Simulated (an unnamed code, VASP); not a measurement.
# SiO2: VASP beside the unnamed code, part 2 of 2

One calculation is typed for both programs; each brings its own data sets. How far apart do they land? The structure shown is the end of the unnamed-code relaxation below.

VASP 6.6.1 and the unnamed code.

So far. Step 4 (Comparison): The largest component of a force difference here is 18 meV/Å. A gap on the mesh is an upper bound, since the band edges may lie between its points.

## Step 5: unnamed code: relaxation, PBEsol

Level of this step: the unnamed code beside VASP: Kohn-Sham DFT, plane waves, PBEsol (unnamed code).

This run makes the geometry at which the two programs are then compared. The cell compared in this pair holds 170.75 Å³, against 179.49 Å³ for the pair before.

The structure compared here is the end of the unnamed-code relaxation.

Contents of input.yaml:

```yaml
crystal:
  lattice:
    - [5.067215205, 0.0, 0.0]
    - [0.0, 5.067215205, 0.0]
    - [0.0, 0.0, 6.80164679]
  atoms:
    - { symbol: Si, position: [0.2978959, 0.2978959, 0.0] }
    - { symbol: Si, position: [0.2021041, 0.7978959, 0.25] }
    - { symbol: Si, position: [0.7021041, 0.7021041, 0.5] }
    - { symbol: Si, position: [0.7978959, 0.2021041, 0.75] }
    - { symbol: O, position: [0.2396495, 0.1015711, 0.1781628] }
    - { symbol: O, position: [0.3984289, 0.7396495, 0.4281628] }
    - { symbol: O, position: [0.7603505, 0.8984289, 0.6781628] }
    - { symbol: O, position: [0.6015711, 0.2603505, 0.9281628] }
    - { symbol: O, position: [0.7396495, 0.3984289, 0.5718372] }
    - { symbol: O, position: [0.8984289, 0.7603505, 0.3218372] }
    - { symbol: O, position: [0.2603505, 0.6015711, 0.0718372] }
    - { symbol: O, position: [0.1015711, 0.2396495, 0.8218372] }
kpoints:
  mp_grid: { grid: [6, 6, 4] }
scf:
  occupations: { method: fermi_dirac, width: 0.02 }
hamiltonian:
  xc: pbesol
  pseudopotentials: { kind: paw, paw: { folder: soft_1 }, xc_functional: pbe }
basis:
  ecutwfc: 600
output:
  forces: true
  stress: true
  write_density: true
  write_potential: true
  elf: true
  volumetric_format: npy
relax:
  f_tol: 0.005
  max_steps: 70
  cell: { stress_tol: 0.02, p_target: 0, fix: [c, alpha, beta, gamma] }
```

Command:

```console
$ dft run input.yaml --threads 4 --pin off --max-ram 10240MiB --backend cpu --events-out ev --progress --plain --runs-dir out
```

Numbers of over 12 decimals in the logs are rounded to 6 here.

Output:

```text
[...]
Crystal: 12 atoms, lattice volume = 174.644 Å³
Basis set: ecut = 600 eV, 5831 PW (Γ), exchange–correlation on 90×90×120 points (8 copies of the dense FFT grid, shifted against one another)
Bands: 44, of which v1, the nominal top of the filled ones, is band 32 counted from 1 (31 counted from 0)
Symmetry: 8 space group operations
[...]
- { symbol: O, position: [0.237021, 0.112431, 0.185466] }
    - { symbol: O, position: [0.387569, 0.737021, 0.435466] }
    - { symbol: O, position: [0.762979, 0.887569, 0.685466] }
    - { symbol: O, position: [0.612431, 0.262979, 0.935466] }
    - { symbol: O, position: [0.737021, 0.387569, 0.564534] }
    - { symbol: O, position: [0.887569, 0.762979, 0.314534] }
    - { symbol: O, position: [0.262979, 0.612431, 0.064534] }
    - { symbol: O, position: [0.112431, 0.237021, 0.814534] }
[key lines of the parts left out:]
SCF converged after 6 iterations
Free energy (F): -6986.526894 eV
Fermi energy:    4.165210 eV
P = ⅓ Tr σ = 0.4129 GPa (4.129 kbar)
```

Together with a second run for the bands (not shown), it took 80 s on 4 threads of Arm Neoverse V1, shared host.

## Step 6: VASP: single point, PBEsol, pair 2

The same cell, functional, mesh and smearing now go to VASP, with its own data sets.

Contents of INCAR:

```
SYSTEM = SiO2
PREC = Accurate
ENCUT = 600
EDIFF = 1E-06
NELM = 120
ISMEAR = -1
SIGMA = 0.02
LREAL = .FALSE.
ALGO = Normal
GGA = PS
NBANDS = 44
LORBIT = 11
LWAVE = .FALSE.
LCHARG = .FALSE.
ISIF = 2
LASPH = .TRUE.
GGA_COMPAT = .FALSE.
EFERMI = MIDGAP
KPAR = 2
```

Contents of POSCAR:

```
SiO2
1.0
    5.0103736624      0.0000000000      0.0000000000
    0.0000000000      5.0103736624      0.0000000000
    0.0000000000      0.0000000000      6.8016467900
Si O
4 8
Direct
    0.3039053540      0.3039053540      0.0000000000
    0.1960946460      0.8039053540      0.2500000000
    0.6960946460      0.6960946460      0.5000000000
    0.8039053540      0.1960946460      0.7500000000
    0.2370207184      0.1124314833      0.1854655886
    0.3875685167      0.7370207184      0.4354655886
    0.7629792816      0.8875685167      0.6854655886
    0.6124314833      0.2629792816      0.9354655886
    0.7370207184      0.3875685167      0.5645344114
    0.8875685167      0.7629792816      0.3145344114
    0.2629792816      0.6124314833      0.0645344114
    0.1124314833      0.2370207184      0.8145344114
```

Contents of KPOINTS:

```
Automatic mesh
0
Gamma
6 6 4
0 0 0
```

Potentials, in the order of the species: Si and O (PBE family, release 64).

Command:

```console
$ mpirun -np 2 vasp_std
```

Output:

```text
[banner, memory and clock lines left out]
running    2 mpi-ranks, on    1 nodes
[...]
[... a notice as in an earlier step ...]

 LDA part: xc-table for (Slater+PW92), standard interpolation
 POSCAR, INCAR and KPOINTS ok, starting setup
[...]
entering main loop
       N       E                     dE             d eps       ncg     rms          rms(c)
DAV:   1     0.425229251418E+03    0.42523E+03   -0.35416E+04  2640   0.148E+03
DAV:   2    -0.774149804187E+02   -0.50264E+03   -0.48704E+03  3376   0.325E+02
DAV:   3    -0.109972699466E+03   -0.32558E+02   -0.32401E+02  3216   0.871E+01
DAV:   4    -0.110412521842E+03   -0.43982E+00   -0.43892E+00  3296   0.110E+01
[...]
DAV:  12    -0.986907559132E+02   -0.14816E-04   -0.50227E-05  3076   0.361E-02    0.229E-02
DAV:  13    -0.986907649125E+02   -0.89993E-05   -0.32119E-05  3020   0.264E-02    0.442E-03
DAV:  14    -0.986907658371E+02   -0.92456E-06   -0.10451E-06  2312   0.554E-03
   1 F= -.98690766E+02 E0= -.98690766E+02  d E =0.000000E+00
```

Parts of OUTCAR (step 6):

```text
  Total        0.2776620      0.2776620      1.5394873      0.0000000      0.0000000      0.0000000
  in kB        2.6053898      2.6053898     14.4454934      0.0000000      0.0000000      0.0000000
  external PRESSURE =       6.5520910 kB  Pullay stress =       0.0000000 kB

 POSITION                                       TOTAL-FORCE (eV/Angst)
 -----------------------------------------------------------------------------------
      1.52268      1.52268      0.00000         0.021351      0.021351      0.000000
      0.98251      4.02787      1.70041        -0.021351      0.021351     -0.000000
      3.48769      3.48769      3.40082        -0.021351     -0.021351      0.000000
      4.02787      0.98251      5.10124         0.021351     -0.021351      0.000000
      1.18756      0.56332      1.26147        -0.002201      0.009438      0.008063
      1.94186      3.69275      2.96188        -0.009438     -0.002201      0.008063
      3.82281      4.44705      4.66229         0.002201     -0.009438      0.008063
      3.06851      1.31762      6.36271         0.009438      0.002201      0.008063
      3.69275      1.94186      3.83976        -0.002201     -0.009438     -0.008063
      4.44705      3.82281      2.13935        -0.009438      0.002201     -0.008063
      1.31762      3.06851      0.43894         0.002201      0.009438     -0.008063
      0.56332      1.18756      5.54018         0.009438     -0.002201     -0.008063
 -----------------------------------------------------------------------------------
    total drift:                               -0.000000      0.000000      0.000000

  FREE ENERGIE OF THE ION-ELECTRON SYSTEM (eV)
  ---------------------------------------------------
  free  energy   TOTEN  =       -98.6907658371 eV

  energy  without entropy=      -98.6907658371  energy(sigma->0) =      -98.69076584

[... 1 part as in an earlier step ...]

[... 2 further parts left out ...]
[key lines of the parts left out:]
E-fermi :   2.9147
```

The run ends at a pressure of 0.66 GPa, with forces up to 0.030 eV/Å.

## Step 7: Differences

The two programs side by side:

```tsv
quantity	unnamed code	VASP	difference
pressure (GPa)	0.41	0.66	-0.24
gap on the k mesh (eV)	5.577	5.576	+0.002
```

The largest component of a force difference here is 21 meV/Å. A gap on the mesh is an upper bound, since the band edges may lie between its points.

## Step 8: unnamed code: relaxation, PBEsol

This run makes the geometry at which the two programs are then compared. The cell compared in this pair holds 175.12 Å³, against 170.75 Å³ for the pair before.

The structure compared here is the end of the unnamed-code relaxation.

Edit input.yaml of step 5 so:

```diff
@@ -2,5 +2,5 @@
   lattice:
-    - [5.067215205, 0.0, 0.0]
-    - [0.0, 5.067215205, 0.0]
-    - [0.0, 0.0, 6.80164679]
+    - [5.042067735, 0.0, 0.0]
+    - [0.0, 5.042067735, 0.0]
+    - [0.0, 0.0, 6.94188693]
   atoms:
```

Command:

```console
$ dft run input.yaml --threads 4 --pin off --max-ram 10240MiB --backend cpu --events-out ev --progress --plain --runs-dir out
```

Output:

```text
[...]
Crystal: 12 atoms, lattice volume = 176.480 Å³
Basis set: ecut = 600 eV, 5863 PW (Γ), exchange–correlation on 90×90×120 points (8 copies of the dense FFT grid, shifted against one another)
Bands: 44, of which v1, the nominal top of the filled ones, is band 32 counted from 1 (31 counted from 0)
Symmetry: 8 space group operations
[...]
- { symbol: O, position: [0.238768, 0.105417, 0.180652] }
    - { symbol: O, position: [0.394583, 0.738768, 0.430652] }
    - { symbol: O, position: [0.761232, 0.894583, 0.680652] }
    - { symbol: O, position: [0.605417, 0.261232, 0.930652] }
    - { symbol: O, position: [0.738768, 0.394583, 0.569348] }
    - { symbol: O, position: [0.894583, 0.761232, 0.319348] }
    - { symbol: O, position: [0.261232, 0.605417, 0.069348] }
    - { symbol: O, position: [0.105417, 0.238768, 0.819348] }
[key lines of the parts left out:]
SCF converged after 6 iterations
Free energy (F): -6986.545170 eV
Fermi energy:    3.943784 eV
P = ⅓ Tr σ = 0.1362 GPa (1.362 kbar)
```

Together with a second run for the bands (not shown), it took 78 s on 4 threads of Arm Neoverse V1, shared host.

## Step 9: VASP: single point, PBEsol, pair 3

The same cell, functional, mesh and smearing now go to VASP, with its own data sets.

INCAR is that of step 6.

Contents of POSCAR:

```
SiO2
1.0
    5.0226338730      0.0000000000      0.0000000000
    0.0000000000      5.0226338730      0.0000000000
    0.0000000000      0.0000000000      6.9418869300
Si O
4 8
Direct
    0.2999941190      0.2999941190      0.0000000000
    0.2000058810      0.7999941190      0.2500000000
    0.7000058810      0.7000058810      0.5000000000
    0.7999941190      0.2000058810      0.7500000000
    0.2387680594      0.1054166440      0.1806524553
    0.3945833560      0.7387680594      0.4306524553
    0.7612319406      0.8945833560      0.6806524553
    0.6054166440      0.2612319406      0.9306524553
    0.7387680594      0.3945833560      0.5693475447
    0.8945833560      0.7612319406      0.3193475447
    0.2612319406      0.6054166440      0.0693475447
    0.1054166440      0.2387680594      0.8193475447
```

KPOINTS is that of step 6.

Command:

```console
$ mpirun -np 2 vasp_std
```

Output:

```text
[... set-up lines as in an earlier step ...]
 entering main loop
       N       E                     dE             d eps       ncg     rms          rms(c)
DAV:   1     0.432224601352E+03    0.43222E+03   -0.35099E+04  2640   0.148E+03
DAV:   2    -0.763896676357E+02   -0.50861E+03   -0.49168E+03  3356   0.324E+02
DAV:   3    -0.110077317864E+03   -0.33688E+02   -0.33518E+02  3232   0.882E+01
DAV:   4    -0.110533419984E+03   -0.45610E+00   -0.45523E+00  3296   0.112E+01
[...]
DAV:  12    -0.987169362354E+02   -0.19896E-04   -0.55952E-05  3036   0.381E-02    0.245E-02
DAV:  13    -0.987169488093E+02   -0.12574E-04   -0.35595E-05  3020   0.279E-02    0.422E-03
DAV:  14    -0.987169497053E+02   -0.89600E-06   -0.11571E-06  2308   0.577E-03
   1 F= -.98716950E+02 E0= -.98716950E+02  d E =0.000000E+00
```

From OUTCAR (step 9):

```text
  Total        0.2599193      0.2599193      0.6561650      0.0000000      0.0000000      0.0000000
  in kB        2.3779815      2.3779815      6.0032032      0.0000000      0.0000000      0.0000000
  external PRESSURE =       3.5863887 kB  Pullay stress =       0.0000000 kB

 POSITION                                       TOTAL-FORCE (eV/Angst)
 -----------------------------------------------------------------------------------
      1.50676      1.50676      0.00000         0.019884      0.019884      0.000000
      1.00456      4.01808      1.73547        -0.019884      0.019884      0.000000
      3.51587      3.51587      3.47094        -0.019884     -0.019884      0.000000
      4.01808      1.00456      5.20642         0.019884     -0.019884      0.000000
      1.19924      0.52947      1.25407        -0.001260      0.008045      0.006718
      1.98185      3.71056      2.98954        -0.008045     -0.001260      0.006718
      3.82339      4.49316      4.72501         0.001260     -0.008045      0.006718
      3.04079      1.31207      6.46048         0.008045      0.001260      0.006718
      3.71056      1.98185      3.95235        -0.001260     -0.008045     -0.006718
      4.49316      3.82339      2.21687        -0.008045      0.001260     -0.006718
      1.31207      3.04079      0.48140         0.001260      0.008045     -0.006718
      0.52947      1.19924      5.68782         0.008045     -0.001260     -0.006718
 -----------------------------------------------------------------------------------
    total drift:                                0.000000     -0.000000      0.000000

  FREE ENERGIE OF THE ION-ELECTRON SYSTEM (eV)
  ---------------------------------------------------
  free  energy   TOTEN  =       -98.7169497053 eV

  energy  without entropy=      -98.7169497053  energy(sigma->0) =      -98.71694971

[... 1 part as in an earlier step ...]

[... 2 further parts left out ...]
[key lines of the parts left out:]
E-fermi :   2.7248
```

The run ends at a pressure of 0.36 GPa, with forces up to 0.028 eV/Å.

## Step 10: Side by side

Both answers:

```tsv
quantity	unnamed code	VASP	difference
pressure (GPa)	0.14	0.36	-0.22
gap on the k mesh (eV)	5.576	5.574	+0.002
```

The largest component of a force difference here is 20 meV/Å. A gap on the mesh is an upper bound, since the band edges may lie between its points.

## Step 11: Outcome

```json
{"difference in gap on the k mesh (single point, PBEsol, pair 1)": "0.0022 eV", "r.m.s. force difference (single point, PBEsol, pair 1)": "9.6 meV/Å", "difference in gap on the k mesh (single point, PBEsol, pair 2)": "0.0015 eV", "r.m.s. force difference (single point, PBEsol, pair 2)": "12 meV/Å", "difference in gap on the k mesh (single point, PBEsol, pair 3)": "0.0018 eV", "r.m.s. force difference (single point, PBEsol, pair 3)": "11 meV/Å"}
```

The r.m.s. force difference is 12 meV/Å (single point, PBEsol, pair 2), at about the 12 meV/Å picked in this series as the mark of a large difference. 3 further pairs of this series are not shown here. Such differences can come from data sets, numerical settings and the points named under the comparisons, not from the functional's error against experiment.

[Lines on the potential files, build, host, timing and source positions are cut from VASP's logs without a mark.]

[Logs are printed without paths, hosts, clocks, repeated set-up lines and the standing remarks that a program may print on its own settings, such as how far it seeks lower states.]

[Hosts, paths, dates, database ids (printed as entryN), source tags and the programs' standing remarks are cut or masked in the printed files.]

[VASP runs that did not converge can be left out without a line of their own.]
